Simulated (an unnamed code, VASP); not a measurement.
# SiGeO4 (amorphous 50SiO2-50GeO2 (mol %)) in two plane-wave programs

Aim: how closely do two programs agree when they are given the same cell, functional and k mesh? Of the first pair: The structure shown is the start of the unnamed-code relaxation below; VASP solves that cell, so the two are compared at the walk's first step.

Program: the unnamed code. Level of theory: plane waves, with VASP 6.6.1 beside it; PBE. Results are calculated unless marked as measured.

## Step 1: The starting structure

The cell holds 96 atoms: 16 Si, 16 Ge and 64 O. Cell: a = 11.090 Å, b = 11.078 Å, c = 11.502 Å, α = 91.5°, β = 91.0°, γ = 91.6°. As first built, before any earlier steps moved the atoms or strained the cell (in the runner's words): 96 atoms (16 Si, 16 Ge, 64 O) placed at random at 2.94 g/cm^3, melted at 5000 K for 10 ps at fixed volume with the Morse and Coulomb pair potential with partial charges (Pedone, Malavasi, Menziani, Cormack and Segre, J. Phys. Chem. B 110, 11780 (2006)). Quenched from 5000 K to 300 K at 50 K/ps and fixed volume, held 5 ps, then minimised at fixed cell.

## Step 2: unnamed code: relaxation, PBE

The unnamed code runs on its default PAW (the set named soft_2) files.

The two programs are compared at the cell with which this relaxation starts, whose forces are those of its first step.

input.yaml reads:

```yaml
crystal:
  lattice:
    - [11.08865, -0.15595, -0.0971]
    - [-0.15751, 11.0758, -0.14614]
    - [-0.09807, -0.14614, 11.50087]
  atoms:
    - { symbol: Si, position: [0.49539, 0.23534, 0.64042] }
    - { symbol: Si, position: [0.45469, 0.15463, 0.89404] }
    - { symbol: Si, position: [0.82764, 0.1186, 0.68593] }
    - { symbol: Si, position: [0.22315, 0.96265, 0.22159] }
    - { symbol: Si, position: [0.71903, 0.88687, 0.73157] }
    - { symbol: Si, position: [0.1036, 0.84214, 0.43714] }
    - { symbol: Si, position: [0.45887, 0.61061, 0.37785] }
    - { symbol: Si, position: [0.80224, 0.3102, 0.89996] }
    - { symbol: Si, position: [0.09501, 0.75652, 0.98322] }
    - { symbol: Si, position: [0.03277, 0.36127, 0.02084] }
    - { symbol: Si, position: [0.71733, 0.70862, 0.13761] }
    - { symbol: Si, position: [0.61563, 0.47459, 0.76782] }
    - { symbol: Si, position: [0.08241, 0.46097, 0.62511] }
    - { symbol: Si, position: [0.85686, 0.33676, 0.51694] }
    - { symbol: Si, position: [0.85096, 0.89213, 0.978] }
    - { symbol: Si, position: [0.53104, 0.5086, 0.13179] }
    - { symbol: Ge, position: [0.09706, 0.98456, 0.66944] }
    - { symbol: Ge, position: [0.6759, 0.5378, 0.5287] }
    - { symbol: Ge, position: [0.20524, 0.22974, 0.62904] }
    - { symbol: Ge, position: [0.05215, 0.23572, 0.37065] }
    - { symbol: Ge, position: [0.55145, 0.15679, 0.37212] }
    - { symbol: Ge, position: [0.64218, 0.23281, 0.10788] }
    - { symbol: Ge, position: [0.81591, 0.79051, 0.50022] }
    - { symbol: Ge, position: [0.30159, 0.22959, 0.26682] }
    - { symbol: Ge, position: [0.17362, 0.58464, 0.41239] }
    - { symbol: Ge, position: [0.58726, 0.86357, 0.34978] }
    - { symbol: Ge, position: [0.99734, 0.08911, 0.13192] }
    - { symbol: Ge, position: [0.17603, 0.7058, 0.75835] }
    - { symbol: Ge, position: [0.31916, 0.36117, 0.01894] }
    - { symbol: Ge, position: [0.47952, 0.72476, 0.81579] }
[... 60 atom lines left out ...]
    - { symbol: O, position: [0.69945, 0.40914, 0.866] }
    - { symbol: O, position: [0.43805, 0.26449, 0.34331] }
    - { symbol: O, position: [0.5279, 0.55477, 0.2667] }
    - { symbol: O, position: [0.95526, 0.81976, 0.43204] }
    - { symbol: O, position: [0.52414, 0.57202, 0.82944] }
    - { symbol: O, position: [0.62471, 0.60661, 0.07556] }
kpoints:
  mp_grid: { grid: [1, 1, 1] }
hamiltonian:
  xc: pbe
scf:
  occupations: { method: fixed }
output:
  forces: true
  eigenvalues: true
  stress: true
relax:
  f_tol: 0.05
  max_steps: 70
```

Started as:

```
$ dft run input.yaml --threads 4 --pin off --max-ram 8192MiB --backend cpu --events-out ev --progress --plain --runs-dir out
```

Numbers of over 12 decimals in the logs are rounded to 6 here.

The program printed:

```text
Warning: output.stress: scf.convergence.dr2_threshold = 1e-7 eV (the SCF's general default) is looser than the 9.6e-9 eV advised for a printed stress (1e-10 eV for each atom of the cell: 96). What an SCF threshold leaves in a stress goes as its square root, and in the free energy as the threshold itself, and one threshold admits the most on a small cell: [figures from the program's tests cut] Every solve of this run  [...]
Engine: dft, aarch64-unknown-linux-gnu
Pseudopotentials: kind: paw
Pseudopotential: Si, paw, valence charge 4, recommended cutoff 420 eV (normal), Si.paw
Pseudopotential: Ge, paw, valence charge 14, recommended cutoff 420 eV (normal), Ge.paw
Pseudopotential: O, paw, valence charge 6, recommended cutoff 420 eV (normal), O.paw
Functional definition: PBE
  parameter kappa = 0.804
  parameter beta = 0.066725
  exchange = pbe_x(kappa = kappa, mu = beta*pi^2/3)
  correlation = pbe_c(beta = beta)
Crystal: 96 atoms, lattice volume = 1411.858 Å³
Basis set: ecut = 420 eV, 27607 PW (Γ), exchange–correlation on 150×150×160 points (8 copies of the dense FFT grid, shifted against one another)
Bands: 432, of which v1, the nominal top of the filled ones, is band 336 counted from 1 (335 counted from 0)
Symmetry: 1 space group operations
Space group: P1 (ITA 1), of the structure as read, at distance tolerance 1.1e-4 Å
k-points: 1
Non-local potential: Si, projectors of the file, l = 0: 2, l = 1: 2, l = 2: 2
Non-local potential: Ge, projectors of the file, l = 0: 2, l = 1: 2, l = 2: 3, l = 3: 1
Non-local potential: O, projectors of the file, l = 0: 2, l = 1: 2, l = 2: 1
PAW form: soft (Blöchl's): semilocal exchange-correlation on the pseudo side does not see the compensation charge
PAW one-centre angular grid: Si, 110 points (default); XC on 64 Gauss nodes
PAW one-centre angular grid: Ge, 590 points (default); XC on 64 Gauss nodes
PAW one-centre angular grid: O, 110 points (default); XC on 64 Gauss nodes
Initial density: superposition of atomic densities (neutral atoms: chi_scale 0, normalization atom), corrected by the library's trained network
Initial wavefunctions: pseudopotential atomic-orbital guess
Functional: x = pbe(κ = 0.804, μ = 0.219515), c = pbe(β = 0.066725)
SCF iter   1: F=—  HF=-115252.105467 eV  |F-HF|=—  |Δ(HF+E_count)|=         —  Δρ=2.26e-3  dr2=8.28e-2  ethr=1.77e-3  ⟨swp⟩=4.0  Hψ=1673  notcnv=0  defer=94
preconditioner: auto → Resta (q_TF=auto, 2.411 Å⁻¹)  ε∞=2.8  [insulator: Δε(μ)=3.267 eV  Ē_g=19.236 eV  n_scr=342 (ndim 8)  ℏωp=25.6 eV  f_vac=0.223  ε∞_Penn≈2.8]
SCF iter   2: F=—  HF=-115252.102058 eV  |F-HF|=—  |Δ(HF+E_count)|=   3.41e-3  Δρ=1.12e-3  dr2=1.60e-2  ethr=1.23e-5  ⟨swp⟩=2.0  Hψ=835  notcnv=0  defer=94
SCF iter   3: F=—  HF=-115252.102953 eV  |F-HF|=—  |Δ(HF+E_count)|=   8.94e-4  Δρ=4.88e-4  dr2=4.21e-3  ethr=2.38e-6  ⟨swp⟩=2.0  Hψ=679  notcnv=0  defer=94
SCF iter   4: F=—  HF=-115252.102858 eV  |F-HF|=—  |Δ(HF+E_count)|=   9.44e-5  Δρ=1.56e-4  dr2=4.02e-4  ethr=6.26e-7  ⟨swp⟩=2.0  Hψ=532  notcnv=0  defer=94
SCF iter   5: F=—  HF=-115252.102847 eV  |F-HF|=—  |Δ(HF+E_count)|=   1.16e-5  Δρ=1.03e-4  dr2=1.34e-4  ethr=5.99e-8  ⟨swp⟩=2.0  Hψ=677  notcnv=0  defer=94
SCF iter   6: F=-115252.102827 eV  HF=-115252.102827 eV  |F-HF|=7.96e-8  |Δ(HF+E_count)|=   1.99e-5  Δρ=2.58e-5  dr2=8.47e-6  ethr=9.30e-9  ⟨swp⟩=11.0  Hψ=2361  notcnv=0
SCF 1 converged in 6 iterations: F = -115252.102827 eV  dr2 = 8.47e-6
  greatest PAW one-centre occupation: 0.999 electrons in one spin orbital (limit 2), on the Ge atom at site 25 (counted from 0), in its partial waves of l = 2
relax step   1: F+E_penalty+E_count = -115252.10282676 eV  Δ(F+E_penalty+E_count) = +0.000e0 eV  max|allowed force component| = 3.191e-1 eV/Å  Δτ_max = 0.0000 Å  (6 SCF iters, dr2 threshold 6.25e-5 eV, accepted)
Initial density: handed on by an earlier stage of this run
Initial wavefunctions: those handed on with the density
iter 1 solved again at ethr=5.41e-6 eV; its pass at ethr=3.10e-3 eV (dr2=3.64e-2 eV) is discarded
[...]
--- Relaxed structure (4 steps of the walk, 4 accepted, 0 SCFs on fresh bases) ---
  F+E_penalty+E_count = -115252.18977547 eV   max|allowed force component| = 2.950e-2 eV/Å
  atoms:
    - { symbol: Si, position: [0.495086, 0.235276, 0.640884] }
    - { symbol: Si, position: [0.454344, 0.154426, 0.894329] }
    - { symbol: Si, position: [0.828745, 0.118959, 0.687970] }
    - { symbol: Si, position: [0.220838, 0.961784, 0.221266] }
    - { symbol: Si, position: [0.718552, 0.887234, 0.732924] }
    - { symbol: Si, position: [0.100339, 0.842417, 0.436992] }
    - { symbol: Si, position: [0.459588, 0.610363, 0.378081] }
    - { symbol: Si, position: [0.802146, 0.311386, 0.901129] }
    - { symbol: Si, position: [0.094390, 0.757699, 0.981479] }
    - { symbol: Si, position: [0.033187, 0.361123, 0.020665] }
    - { symbol: Si, position: [0.718920, 0.706701, 0.138197] }
    - { symbol: Si, position: [0.615913, 0.474659, 0.767651] }
    - { symbol: Si, position: [0.083795, 0.461343, 0.624070] }
    - { symbol: Si, position: [0.859223, 0.336983, 0.518055] }
    - { symbol: Si, position: [0.851764, 0.890913, 0.978330] }
    - { symbol: Si, position: [0.529404, 0.509068, 0.130024] }
    - { symbol: Ge, position: [0.095608, 0.985269, 0.669452] }
    - { symbol: Ge, position: [0.676612, 0.536838, 0.527911] }
    - { symbol: Ge, position: [0.206610, 0.229947, 0.628655] }
    - { symbol: Ge, position: [0.053365, 0.235794, 0.370715] }
    - { symbol: Ge, position: [0.550288, 0.156426, 0.371807] }
    - { symbol: Ge, position: [0.640769, 0.233861, 0.107477] }
    - { symbol: Ge, position: [0.815053, 0.790497, 0.501135] }
    - { symbol: Ge, position: [0.300921, 0.228157, 0.266557] }
    - { symbol: Ge, position: [0.174258, 0.586615, 0.412289] }
    - { symbol: Ge, position: [0.589673, 0.862896, 0.350333] }
    - { symbol: Ge, position: [0.997360, 0.088731, 0.131972] }
    - { symbol: Ge, position: [0.177931, 0.706580, 0.757723] }
    - { symbol: Ge, position: [0.318347, 0.361049, 0.018040] }
    - { symbol: Ge, position: [0.479307, 0.725154, 0.815818] }
    - { symbol: Ge, position: [0.354880, 0.902140, 0.998973] }
    - { symbol: Ge, position: [0.982787, 0.596063, 0.183194] }
    - { symbol: O, position: [0.764526, 0.644467, 0.454045] }
    - { symbol: O, position: [0.771662, 0.784708, 0.033874] }
    - { symbol: O, position: [0.985103, 0.114502, 0.284415] }
    - { symbol: O, position: [0.170467, 0.401372, 0.983849] }
    - { symbol: O, position: [0.570850, 0.182385, 0.526941] }
    - { symbol: O, position: [0.578311, 0.374285, 0.125915] }
    - { symbol: O, position: [0.832264, 0.639512, 0.201354] }
    - { symbol: O, position: [0.939984, 0.425410, 0.607797] }
    - { symbol: O, position: [0.108757, 0.846067, 0.735555] }
    - { symbol: O, position: [0.777131, 0.261278, 0.033338] }
    - { symbol: O, position: [0.097678, 0.599022, 0.669962] }
    - { symbol: O, position: [0.835329, 0.205536, 0.575455] }
    - { symbol: O, position: [0.106773, 0.194746, 0.509320] }
    - { symbol: O, position: [0.151866, 0.459215, 0.497940] }
    - { symbol: O, position: [0.656493, 0.176246, 0.251396] }
    - { symbol: O, position: [0.036573, 0.220634, 0.059690] }
    - { symbol: O, position: [0.045626, 0.588879, 0.322454] }
    - { symbol: O, position: [0.952473, 0.042844, 0.699340] }
    - { symbol: O, position: [0.927477, 0.324988, 0.393607] }
    - { symbol: O, position: [0.776918, 0.920644, 0.861084] }
    - { symbol: O, position: [0.260630, 0.079310, 0.303165] }
    - { symbol: O, position: [0.173736, 0.727669, 0.487129] }
    - { symbol: O, position: [0.395746, 0.498024, 0.063247] }
    - { symbol: O, position: [0.117563, 0.647885, 0.887818] }
[...]
- { symbol: O, position: [0.938405, 0.372918, 0.910631] }
    - { symbol: O, position: [0.464564, 0.795784, 0.956381] }
    - { symbol: O, position: [0.700236, 0.409882, 0.865471] }
    - { symbol: O, position: [0.436114, 0.262318, 0.343402] }
    - { symbol: O, position: [0.523893, 0.554597, 0.264727] }
    - { symbol: O, position: [0.953692, 0.817458, 0.433209] }
    - { symbol: O, position: [0.525068, 0.572615, 0.828653] }
    - { symbol: O, position: [0.624757, 0.606620, 0.076124] }
```

It took 89 s on 4 threads of Arm Neoverse V1, shared host; peak memory 1.9 GiB.

## Step 3: VASP: single point, PBE, start cell, pair 1

The same cell, functional and mesh now go to VASP, with its own data sets.

Lines of VASP's logs that name or quote its potential files are left out.

INCAR reads:

```
SYSTEM = SiGeO4
PREC = Accurate
ENCUT = 520
EDIFF = 1E-06
NELM = 120
ISMEAR = 0
SIGMA = 0.01
LREAL = Auto
ALGO = Normal
GGA = PE
NBANDS = 408
LORBIT = 11
LWAVE = .FALSE.
LCHARG = .FALSE.
ISIF = 2
LASPH = .TRUE.
GGA_COMPAT = .FALSE.
EFERMI = MIDGAP
NCORE = 2
```

POSCAR reads:

```
SiGeO4
1.0
   11.0886500000     -0.1559500000     -0.0971000000
   -0.1575100000     11.0758000000     -0.1461400000
   -0.0980700000     -0.1461400000     11.5008700000
Si Ge O
16 16 64
Direct
    0.4953870847      0.2353371029      0.6404206160
    0.4546932728      0.1546312282      0.8940409312
    0.8276436005      0.1186020777      0.6859304297
    0.2231522850      0.9626467975      0.2215875225
    0.7190268389      0.8868744746      0.7315729455
    0.1036028421      0.8421370017      0.4371434281
    0.4588685373      0.6106086584      0.3778488483
    0.8022364278      0.3102014315      0.8999606112
    0.0950056497      0.7565235808      0.9832198264
    0.0327675085      0.3612701246      0.0208399661
    0.7173290322      0.7086239808      0.1376079338
    0.6156342233      0.4745858385      0.7678231349
    0.0824096242      0.4609693961      0.6251064521
    0.8568616376      0.3367587549      0.5169361265
    0.8509630255      0.8921280639      0.9779959347
    0.5310416054      0.5086021436      0.1317892696
    0.0970568477      0.9845580034      0.6694369666
    0.6759036222      0.5378005716      0.5287012563
    0.2052437402      0.2297383136      0.6290396400
    0.0521504603      0.2357211074      0.3706512718
    0.5514458008      0.1567903914      0.3721160864
    0.6421835638      0.2328060870      0.1078769089
    0.8159126551      0.7905111632      0.5002187156
    0.3015903660      0.2295929662      0.2668178269
    0.1736215997      0.5846387962      0.4123859996
    0.5872602163      0.8635673676      0.3497756867
    0.9973417466      0.0891144528      0.1319174175
    0.1760305552      0.7057979232      0.7583459230
    0.3191592883      0.3611695189      0.0189439304
    0.4795228806      0.7247603724      0.8157885580
[... 60 atom lines left out ...]
    0.6994513884      0.4091384920      0.8659960706
    0.4380541474      0.2644943191      0.3433121370
    0.5279034319      0.5547681845      0.2666957583
    0.9552642508      0.8197612852      0.4320417562
    0.5241433146      0.5720177870      0.8294406419
    0.6247069726      0.6066076878      0.0755602571
```

KPOINTS reads:

```
Automatic mesh
0
Gamma
1 1 1
0 0 0
```

PAW data sets: Si, Ge_d and O (PBE family, release 64).

Started as:

```
$ mpirun -np 8 vasp_gam
```

The program printed:

```text
[banner, memory and clock lines left out]
running    8 mpi-ranks, on    1 nodes
[...]
LDA part: xc-table for (Slater+PW92), standard interpolation
 POSCAR, INCAR and KPOINTS ok, starting setup
[...]
entering main loop
       N       E                     dE             d eps       ncg     rms          rms(c)
DAV:   1     0.204406014624E+05    0.20441E+05   -0.23153E+05  1152   0.352E+03
DAV:   2     0.407810290821E+04   -0.16362E+05   -0.15299E+05   912   0.110E+03
DAV:   3    -0.207690236537E+03   -0.42858E+04   -0.40512E+04   896   0.354E+02
DAV:   4    -0.750294292765E+03   -0.54260E+03   -0.53262E+03   952   0.147E+02
[...]
DAV:  17    -0.679402726703E+03    0.19472E-05   -0.36582E-05  1208   0.264E-02    0.509E-03
DAV:  18    -0.679402726741E+03   -0.37166E-07   -0.12471E-05   912   0.152E-02    0.407E-03
DAV:  19    -0.679402726878E+03   -0.13776E-06   -0.38670E-06   680   0.801E-03
   1 F= -.67940273E+03 E0= -.67940273E+03  d E =0.000000E+00
```

Parts of OUTCAR (step 3):

```text
  FREE ENERGIE OF THE ION-ELECTRON SYSTEM (eV)
  ---------------------------------------------------
  free  energy   TOTEN  =      -679.4027268783 eV

  energy  without entropy=     -679.4027268783  energy(sigma->0) =     -679.40272688
```

The run ends at a pressure of -1.58 GPa, with forces up to 0.37 eV/Å.

## Step 4: Differences

Known differences besides the potentials themselves: fixed occupations in the unnamed code, narrow Gaussian smearing in VASP; the cutoff is 420 eV in the unnamed code and 520 eV in VASP (PREC = Accurate, projectors in real space). Total energies have different zeros and are not compared.

Forces on 10 of the 96 atoms, those with the largest forces and the largest differences (eV/Å; atoms numbered as in POSCAR):

| atom | unnamed code x, y, z | VASP x, y, z |
| --- | --- | --- |
| Si1 | -0.298, 0.063, -0.131 | -0.270, 0.062, -0.145 |
| Si6 | -0.315, -0.098, -0.021 | -0.321, -0.094, -0.063 |
| Si9 | 0.003, 0.306, -0.068 | 0.007, 0.346, -0.063 |
| Si13 | -0.265, -0.151, -0.096 | -0.297, -0.132, -0.062 |
| Ge19 | 0.272, 0.068, -0.150 | 0.299, 0.068, -0.156 |
| Ge31 | -0.211, -0.238, -0.096 | -0.253, -0.239, -0.129 |
| O38 | -0.018, 0.005, -0.028 | 0.025, -0.099, -0.047 |
| O43 | 0.038, 0.051, 0.040 | 0.085, 0.106, 0.080 |
| O83 | 0.294, -0.019, 0.024 | 0.343, -0.034, 0.056 |
| O88 | 0.028, -0.030, 0.082 | 0.106, -0.002, 0.107 |

The forces differ by 27 meV/Å r.m.s., which is 23.1 % of the r.m.s. force of 0.119 eV/Å (both taken over all components).

## Step 5: unnamed code: single point, PBE, pair 2

A single point takes one fixed geometry, so differences don't come from the geometry; what else differs is listed under the comparison. The cell compared in this pair holds 1487.20 Å³, against 1411.86 Å³ for the pair before.

The cell is taken from a series of runs on this material, whose earlier steps may have relaxed, scaled, displaced or heated it; both programs get it as it stands.

input.yaml reads:

```yaml
crystal:
  lattice:
    - [11.4145, 0.0, 0.0]
    - [0.0, 11.4145, 0.0]
    - [0.0, 0.0, 11.4145]
  atoms:
    - { symbol: Si, position: [0.49962, 0.22648, 0.65695] }
    - { symbol: Si, position: [0.46747, 0.15052, 0.9124] }
    - { symbol: Si, position: [0.82518, 0.11087, 0.70457] }
    - { symbol: Si, position: [0.21719, 0.97138, 0.22053] }
    - { symbol: Si, position: [0.71258, 0.88121, 0.73457] }
    - { symbol: Si, position: [0.07932, 0.84512, 0.43162] }
    - { symbol: Si, position: [0.44667, 0.61621, 0.35808] }
    - { symbol: Si, position: [0.8068, 0.31227, 0.89741] }
    - { symbol: Si, position: [0.09478, 0.77724, 0.98578] }
    - { symbol: Si, position: [0.03797, 0.37127, 0.00115] }
    - { symbol: Si, position: [0.72309, 0.71407, 0.13801] }
    - { symbol: Si, position: [0.61276, 0.46768, 0.761] }
    - { symbol: Si, position: [0.07749, 0.4471, 0.63838] }
    - { symbol: Si, position: [0.86098, 0.32817, 0.53227] }
    - { symbol: Si, position: [0.85321, 0.90357, 0.97679] }
    - { symbol: Si, position: [0.52561, 0.52693, 0.10388] }
    - { symbol: Ge, position: [0.08159, 0.96483, 0.6852] }
    - { symbol: Ge, position: [0.68223, 0.52634, 0.50089] }
    - { symbol: Ge, position: [0.21124, 0.2047, 0.63538] }
    - { symbol: Ge, position: [0.06419, 0.22985, 0.37428] }
    - { symbol: Ge, position: [0.55755, 0.16108, 0.38108] }
    - { symbol: Ge, position: [0.64716, 0.26185, 0.11819] }
    - { symbol: Ge, position: [0.8103, 0.78068, 0.49645] }
    - { symbol: Ge, position: [0.30648, 0.24314, 0.26594] }
    - { symbol: Ge, position: [0.16566, 0.57935, 0.41016] }
    - { symbol: Ge, position: [0.57681, 0.86358, 0.34745] }
    - { symbol: Ge, position: [0.99736, 0.10349, 0.12002] }
    - { symbol: Ge, position: [0.1825, 0.68765, 0.76181] }
    - { symbol: Ge, position: [0.32083, 0.3724, 0.99748] }
    - { symbol: Ge, position: [0.48011, 0.71567, 0.81678] }
[... 60 atom lines left out ...]
    - { symbol: O, position: [0.70762, 0.40205, 0.84518] }
    - { symbol: O, position: [0.4321, 0.24009, 0.34455] }
    - { symbol: O, position: [0.47078, 0.57715, 0.22432] }
    - { symbol: O, position: [0.93782, 0.81925, 0.42627] }
    - { symbol: O, position: [0.53898, 0.57493, 0.81771] }
    - { symbol: O, position: [0.63033, 0.62243, 0.07726] }
kpoints:
  mp_grid: { grid: [1, 1, 1] }
hamiltonian:
  xc: pbe
scf:
  occupations: { method: fixed }
output:
  forces: true
```

Started as:

```
$ dft run input.yaml --threads 4 --pin off --max-ram 8192MiB --backend cpu --events-out ev --progress --plain --runs-dir out
```

The program printed:

```text
[...]
Crystal: 96 atoms, lattice volume = 1487.204 Å³
Basis set: ecut = 420 eV, 28991 PW (Γ), exchange–correlation on 160×160×160 points (8 copies of the dense FFT grid, shifted against one another)
Bands: 432, of which v1, the nominal top of the filled ones, is band 336 counted from 1 (335 counted from 0)
Symmetry: 1 space group operations
[...]
k-points: 1
[...]
atom   5  Si     0.74236568    -0.23840092    -0.06668447
  atom   6  Si    -0.10843144    -0.71631810     0.49813020
  atom   7  Si     1.44865259     0.53929040    -0.67717655
  atom   8  Si    -0.89453352    -0.30276143    -0.10640160
[...]
atom  93  O     -0.54708199     0.02164499    -0.08969931
  atom  94  O     -0.05640628     0.14144375    -1.16678197
  atom  95  O     -0.33823769    -0.27183614     1.08327012
  atom  96  O     -0.11373927    -0.03135066    -1.01898114
  max |Σ_I F_I| component: 1.82e-5 eV/Å
[key lines of the parts left out:]
SCF converged after 9 iterations
Free energy (F): -115244.813619 eV
Fermi energy:    2.126498 eV
```

Wall time 16 s (4 threads of Arm Neoverse V1, shared host); peak memory 1.9 GiB.

(Part 1 of 2 ends here.)

[Lines on the potential files, build, host, timing and source positions are cut from VASP's logs without a mark.]

[Logs are printed without paths, hosts, clocks, repeated set-up lines and the standing remarks that a program may print on its own settings, such as how far it seeks lower states.]

[Hosts, paths, dates, database ids (printed as entryN), source tags and the programs' standing remarks are cut or masked in the printed files.]

[VASP runs that did not converge can be left out without a line of their own.]
